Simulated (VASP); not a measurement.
# Li5Sn2 (R-3m) in VASP: further runs, part 2 of 2

VASP 6.6.1. Earlier steps stand in the parts before.

### 3 Single point, r2SCAN+D3(BJ)

This run uses another cell than the first one, of 18.37 Å³/atom.

File POSCAR:

```
Li5Sn2
1.0
    2.3700000000      1.3683201380      6.6100000000
   -2.3700000000      1.3683201380      6.6100000000
    0.0000000000     -2.7366402760      6.6100000000
Li Sn
5 2
Direct
    0.5000000000      0.5000000000      0.5000000000
    0.2100000033      0.2100000033      0.2100000033
    0.7899999967      0.7899999967      0.7899999967
    0.3519999967      0.3519999967      0.3519999967
    0.6480000033      0.6480000033      0.6480000033
    0.0727000033      0.0727000033      0.0727000033
    0.9272999967      0.9272999967      0.9272999967
```

File INCAR.step1:

```
  PREC = Accurate
  ENCUT = 830
  ISMEAR = 0
  SIGMA = 0.1
  LREAL = False
  LASPH = True
  NELM = 120
  NBANDS = 30
  GGA = PE
  ALGO = Normal
  EDIFF = 1E-5
  LWAVE = True
  LCHARG = False
  GGA_COMPAT = False
```

File INCAR.step2:

```
  PREC = Accurate
  ENCUT = 830
  EDIFF = 1E-6
  ISMEAR = 0
  SIGMA = 0.1
  LREAL = False
  LASPH = True
  NELM = 120
  ALGO = Normal
  ISIF = 2
  LWAVE = False
  LCHARG = True
  METAGGA = R2SCAN
  LMIXTAU = True
  IVDW = 12
  VDW_S6 = 1.0
  VDW_S8 = 0.78981345
  VDW_A1 = 0.49484001
  VDW_A2 = 5.73083694
  LELF = True
  LVHAR = True
  NBANDS = 30
  ISTART = 1
  GGA_COMPAT = False
```

File KPOINTS:

```
Automatic mesh
0
Gamma
  5 5 5
```

Potentials or basis: VASP PAW PBE potentials, release 64 (Li_sv, Sn_d).

Run with:

```console
> cat potpaw_PBE.64/Li_sv/POTCAR potpaw_PBE.64/Sn_d/POTCAR > POTCAR
> cp INCAR.step1 INCAR
> mpirun -np 1 vasp_std > vasp.out
> cp INCAR.step2 INCAR
> mpirun -np 1 vasp_std > vasp.out
```

OUTCAR:

```text
PREC = Accurate
   ENCUT = 830
   EDIFF = 1E-6
   ISMEAR = 0
   LREAL = False
   LASPH = True
   NELM = 120
   ISIF = 2
   METAGGA = R2SCAN
   IVDW = 12
   ISTART = 1
 IVDW          = 12

 ion  position               nearest neighbor table
   1  0.500  0.500  0.500-
   2  0.210  0.210  0.210-   6 2.72   7 2.92   7 2.92   7 2.92
   3  0.790  0.790  0.790-   7 2.72   6 2.92   6 2.92   6 2.92
   4  0.352  0.352  0.352-   6 2.94   6 2.94   6 2.94
   5  0.648  0.648  0.648-   7 2.94   7 2.94   7 2.94
   6  0.073  0.073  0.073-   2 2.72   7 2.88   3 2.92   3 2.92   3 2.92   4 2.94   4 2.94   4 2.94

   7  0.927  0.927  0.927-   3 2.72   6 2.88   2 2.92   2 2.92   2 2.92   5 2.94   5 2.94   5 2.94

  LATTYP: Found a trigonal (rhomboedric) cell.
 ALAT       =     7.1541107064
 COS(alpha) =     0.7805096783

  Lattice vectors:

 A1 = (   2.3700000000,   1.3683201380,   6.6100000000)
 A2 = (  -2.3700000000,   1.3683201380,   6.6100000000)
 A3 = (   0.0000000000,  -2.7366402760,   6.6100000000)

Analysis of symmetry for initial positions (statically):
=====================================================================
 Subroutine PRICEL returns:
 Original cell was already a primitive cell.

 Routine SETGRP: Setting up the symmetry group for a
 trigonal (rhombohedral) supercell.

 Subroutine GETGRP returns: Found 12 space group operations
 (whereof 12 operations were pure point group operations)
 out of a pool of 12 trial point group operations.

The static configuration has the point symmetry D_3d.

Analysis of symmetry for dynamics (positions and initial velocities):
=====================================================================
 Subroutine PRICEL returns:
 Original cell was already a primitive cell.

 Routine SETGRP: Setting up the symmetry group for a
 trigonal (rhombohedral) supercell.

 Subroutine GETGRP returns: Found 12 space group operations
 (whereof 12 operations were pure point group operations)
 out of a pool of 12 trial point group operations.

The dynamic configuration has the point symmetry D_3d.

 Subroutine INISYM returns: Found 12 space group operations
 (whereof 12 operations are pure point group operations),
 and found     1 'primitive' translations

----------------------------------------------------------------------------------------

                                     Primitive cell

  volume of cell :     128.6142

  direct lattice vectors                    reciprocal lattice vectors
     2.370000000  1.368320138  6.610000000     0.210970464  0.121803854  0.050428643
    -2.370000000  1.368320138  6.610000000    -0.210970464  0.121803854  0.050428643
     0.000000000 -2.736640276  6.610000000     0.000000000 -0.243607709  0.050428643

  length of vectors
     7.154110706  7.154110706  7.154110706     0.248772514  0.248772514  0.248772514

  position of ions in fractional coordinates (direct lattice)
     0.500000000  0.500000000  0.500000000
     0.210000003  0.210000003  0.210000003
     0.789999997  0.789999997  0.789999997
     0.351999997  0.351999997  0.351999997
     0.648000003  0.648000003  0.648000003
[... 38 lines left out ...]

 Following reciprocal coordinates:
            Coordinates               Weight
  0.000000  0.000000  0.000000      1.000000
  0.200000  0.000000  0.000000      6.000000
  0.400000  0.000000  0.000000      6.000000
  0.200000  0.200000  0.000000      6.000000
  0.400000  0.200000  0.000000     12.000000
 -0.400000  0.200000 -0.000000     12.000000
[... 11 lines left out ...]
  0.400000  0.400000  0.400000      2.000000
 -0.400000  0.400000  0.400000      6.000000
   k-points           NKPTS =     19   k-points in BZ     NKDIM =     19   number of bands    NBANDS=     30
   number of dos      NEDOS =    301   number of ions     NIONS =      7
   total plane-waves  NPLWV = 343000
   dimension x,y,z NGX =    70 NGY =   70 NGZ =   70
   dimension x,y,z NGXF=   140 NGYF=  140 NGZF=  140
   ions per type =               5   2
   NGX,Y,Z   is equivalent  to a cutoff of  16.27, 16.27, 16.27 a.u.
   NGXF,Y,Z  is equivalent  to a cutoff of  32.53, 32.53, 32.53 a.u.
 SYSTEM =  unknown system
   PREC   = accura    normal or accurate (medium, high low for compatibility)
   ISTART =      1    job   : 0-new  1-cont  2-samecut
   ICHARG =      0    charge: 1-file 2-atom 10-const
   ISPIN  =      1    spin polarized calculation?
   LNONCOLLINEAR =      F non collinear calculations
   LSORBIT =      F    spin-orbit coupling
   LASPH  =      T    aspherical Exc in radial PAW
   ENCUT  =  830.0 eV  61.00 Ry    7.81 a.u.  16.81 16.81 16.81*2*pi/ulx,y,z
   NELM   =    120;   NELMIN=  2; NELMDL=  0     # of ELM steps
   EDIFF  = 0.1E-05   stopping-criterion for ELM
   LREAL  =      F    real-space projection
   EDIFFG = 0.1E-04   stopping-criterion for IOM
   NSW    =      0    number of steps for IOM
   IBRION =     -1    ionic relax: 0-MD 1-quasi-New 2-CG
   NFREE  =      0    steps in history (QN), initial steepest desc. (CG)
   ISIF   =      2    stress and relaxation
   ISYM   =      2    0-nonsym 1-usesym 2-fastsym
   POTIM  = 0.5000    time-step for ionic-motion
   TEBEG  =    0.0;   TEEND  =   0.0 temperature during run
   PSTRESS=    0.0 pullay stress
   NELECT =      43.0000    total number of electrons
   NUPDOWN=      -1.0000    fix difference up-down
   EMIN   =  10.00;   EMAX   =-10.00  energy-range for DOS
   EFERMI =   0.00;   METHOD = LEGACY
   ISMEAR =     0;   SIGMA  =   0.10  broadening in eV -4-tet -1-fermi 0-gaus
   EFERMI_NEDOS =   21; number of points for ismear=-14 and -15
   IALGO  =     38    algorithm
   IMIX   =      4    mixing-type and parameters
     AMIX     =   0.40;   BMIX     =  1.00
     AMIX_MAG =   1.60;   BMIX_MAG =  1.00
  volume/ion in A,a.u.               =      18.37       123.99
  Fermi-wavevector in a.u.,A,eV,Ry     =   1.136235  2.147172 17.565521  1.291029
  Thomas-Fermi vector in A             =   2.272940
   LORBIT       =      0    0 simple, 1 ext, 2 COOP (PROOUT), +10 PAW based schemes
   METAGGA = R2SCAN    functional components
   LHFCALC =     F    Hartree Fock is set to
   AEXX    =    0.0000 exact exchange contribution
   IVDW    =    12    specifies the selected vdW correction
   LEPSILON=     F    determine dielectric tensor
   LRPA    =     F    only Hartree local field effects (RPA)
 non-spin polarized calculation
 Gauss-broadening in eV      SIGMA  =   0.10
  energy-cutoff  :      830.00
  volume of cell :      128.61
 maximum number of plane-waves:      7003
 NGX is ok and might be reduce to    70
   NGX = 33   NGY = 33   NGZ = 33

 number of electron      43.0000000 magnetization

 Free energy of the ion-electron system (eV)
  ---------------------------------------------------
  ext. energy  EPLUGINS =         0.00000000
  ---------------------------------------------------
  free energy    TOTEN  =       -64.56081974 eV

  energy without entropy =      -64.54602476  energy(sigma->0) =      -64.55342225

 E-fermi :   4.2884     XC(G=0):  -9.4567

 val. band max:        4.2823127267   @ k =  -0.4000   0.4000   0.2000
 cond. band min:       4.3502343422   @ k =   0.2000   0.0000   0.0000
 fundamental gap:      0.0679216155
 Fermi energy:         4.2884408090

 k-point     1 :       0.0000    0.0000    0.0000
  band No.  band energies     occupation
      1     -44.3086      2.00000
      2     -43.9846      2.00000
      3     -43.9646      2.00000
      4     -43.7270      2.00000
      5     -43.7218      2.00000
      6     -17.5005      2.00000
[... 616 lines left out ...]
     29       8.8483      0.00000
     30       9.8691      0.00000

------------------------ aborting loop because EDIFF is reached ----------------------------------------

 Edisp (eV)   -0.89012

 E8    (eV) :    -0.3119

  FORCE on cell =-STRESS in cart. coord.  units (eV):
  Direction    XX          YY          ZZ          XY          YZ          ZX
  --------------------------------------------------------------------------------------
  -------------------------------------------------------------------------------------
  Total      -1.40489    -1.40489    -1.51720     0.00000     0.00000     0.00000
  in kB     -17.50110   -17.50110   -18.90013     0.00000     0.00000     0.00000
  external pressure =      -17.97 kB  Pullay stress =        0.00 kB

 VOLUME and BASIS-vectors are now :
 -----------------------------------------------------------------------------
  energy-cutoff  :      830.00
  volume of cell :      128.61
      direct lattice vectors                 reciprocal lattice vectors
     2.370000000  1.368320138  6.610000000     0.210970464  0.121803854  0.050428643
    -2.370000000  1.368320138  6.610000000    -0.210970464  0.121803854  0.050428643
     0.000000000 -2.736640276  6.610000000     0.000000000 -0.243607709  0.050428643

 POSITION                                       TOTAL-FORCE (eV/Angst)
 -----------------------------------------------------------------------------------
      0.00000      0.00000      9.91500         0.000000     -0.000000     -0.000000
      0.00000      0.00000      4.16430        -0.000000      0.000000      0.170930
      0.00000      0.00000     15.66570        -0.000000     -0.000000     -0.170930
      0.00000      0.00000      6.98016        -0.000000     -0.000000      0.022540
      0.00000      0.00000     12.84984        -0.000000     -0.000000     -0.022540
      0.00000      0.00000      1.44164        -0.000000     -0.000000     -0.058927
      0.00000      0.00000     18.38836        -0.000000     -0.000000      0.058927
 -----------------------------------------------------------------------------------
    total drift:                                0.000000      0.000000     -0.000000

  FREE ENERGIE OF THE ION-ELECTRON SYSTEM (eV)
  ---------------------------------------------------
  free  energy   TOTEN  =       -65.4509431169 eV

  energy  without entropy=      -65.4361481358  energy(sigma->0) =      -65.44354563
```

It took 21 min on 1 thread of Intel Xeon 6975P-C (Granite Rapids), shared host; peak memory 0.82 GiB.

Results:

```yaml
Free_energy: -65.4509 eV
Pressure: -1.8 GPa
Largest_force: 0.171 eV/Å
Band_gap_on_the_k_mesh: zero (an odd number of electrons rules out a gap without spin polarisation)
Dispersion_energy_per_atom: -0.127 eV
```

Forces in eV/Å, atoms in the order of the input:
```
Li   0.000  0.000  0.000
Li   0.000  0.000  0.171
Li   0.000  0.000 -0.171
Li   0.000  0.000  0.023
Li   0.000  0.000 -0.023
Sn   0.000  0.000 -0.059
Sn   0.000  0.000  0.059
```

Levels at points of the mesh, in eV from the Fermi level:
| k point | band 17 | band 18 | band 19 | band 20 | band 21 | band 22 | band 23 | band 24 | band 25 | band 26 |
| --- | --- | --- | --- | --- | --- | --- | --- | --- | --- | --- |
| (0.00, 0.00, 0.00) | -6.63 | -3.76 | -0.29 | -0.29 | 0.80 | 0.80 | 2.56 | 2.77 | 2.77 | 2.87 |

Caveat: three body term missing; the PAW data sets were made with another functional, which shifts forces and pressure a little; spin-orbit coupling is left out, which moves the levels of the heavy elements.

The gap in the log of VASP goes by the Fermi energy; the results here count the filled bands.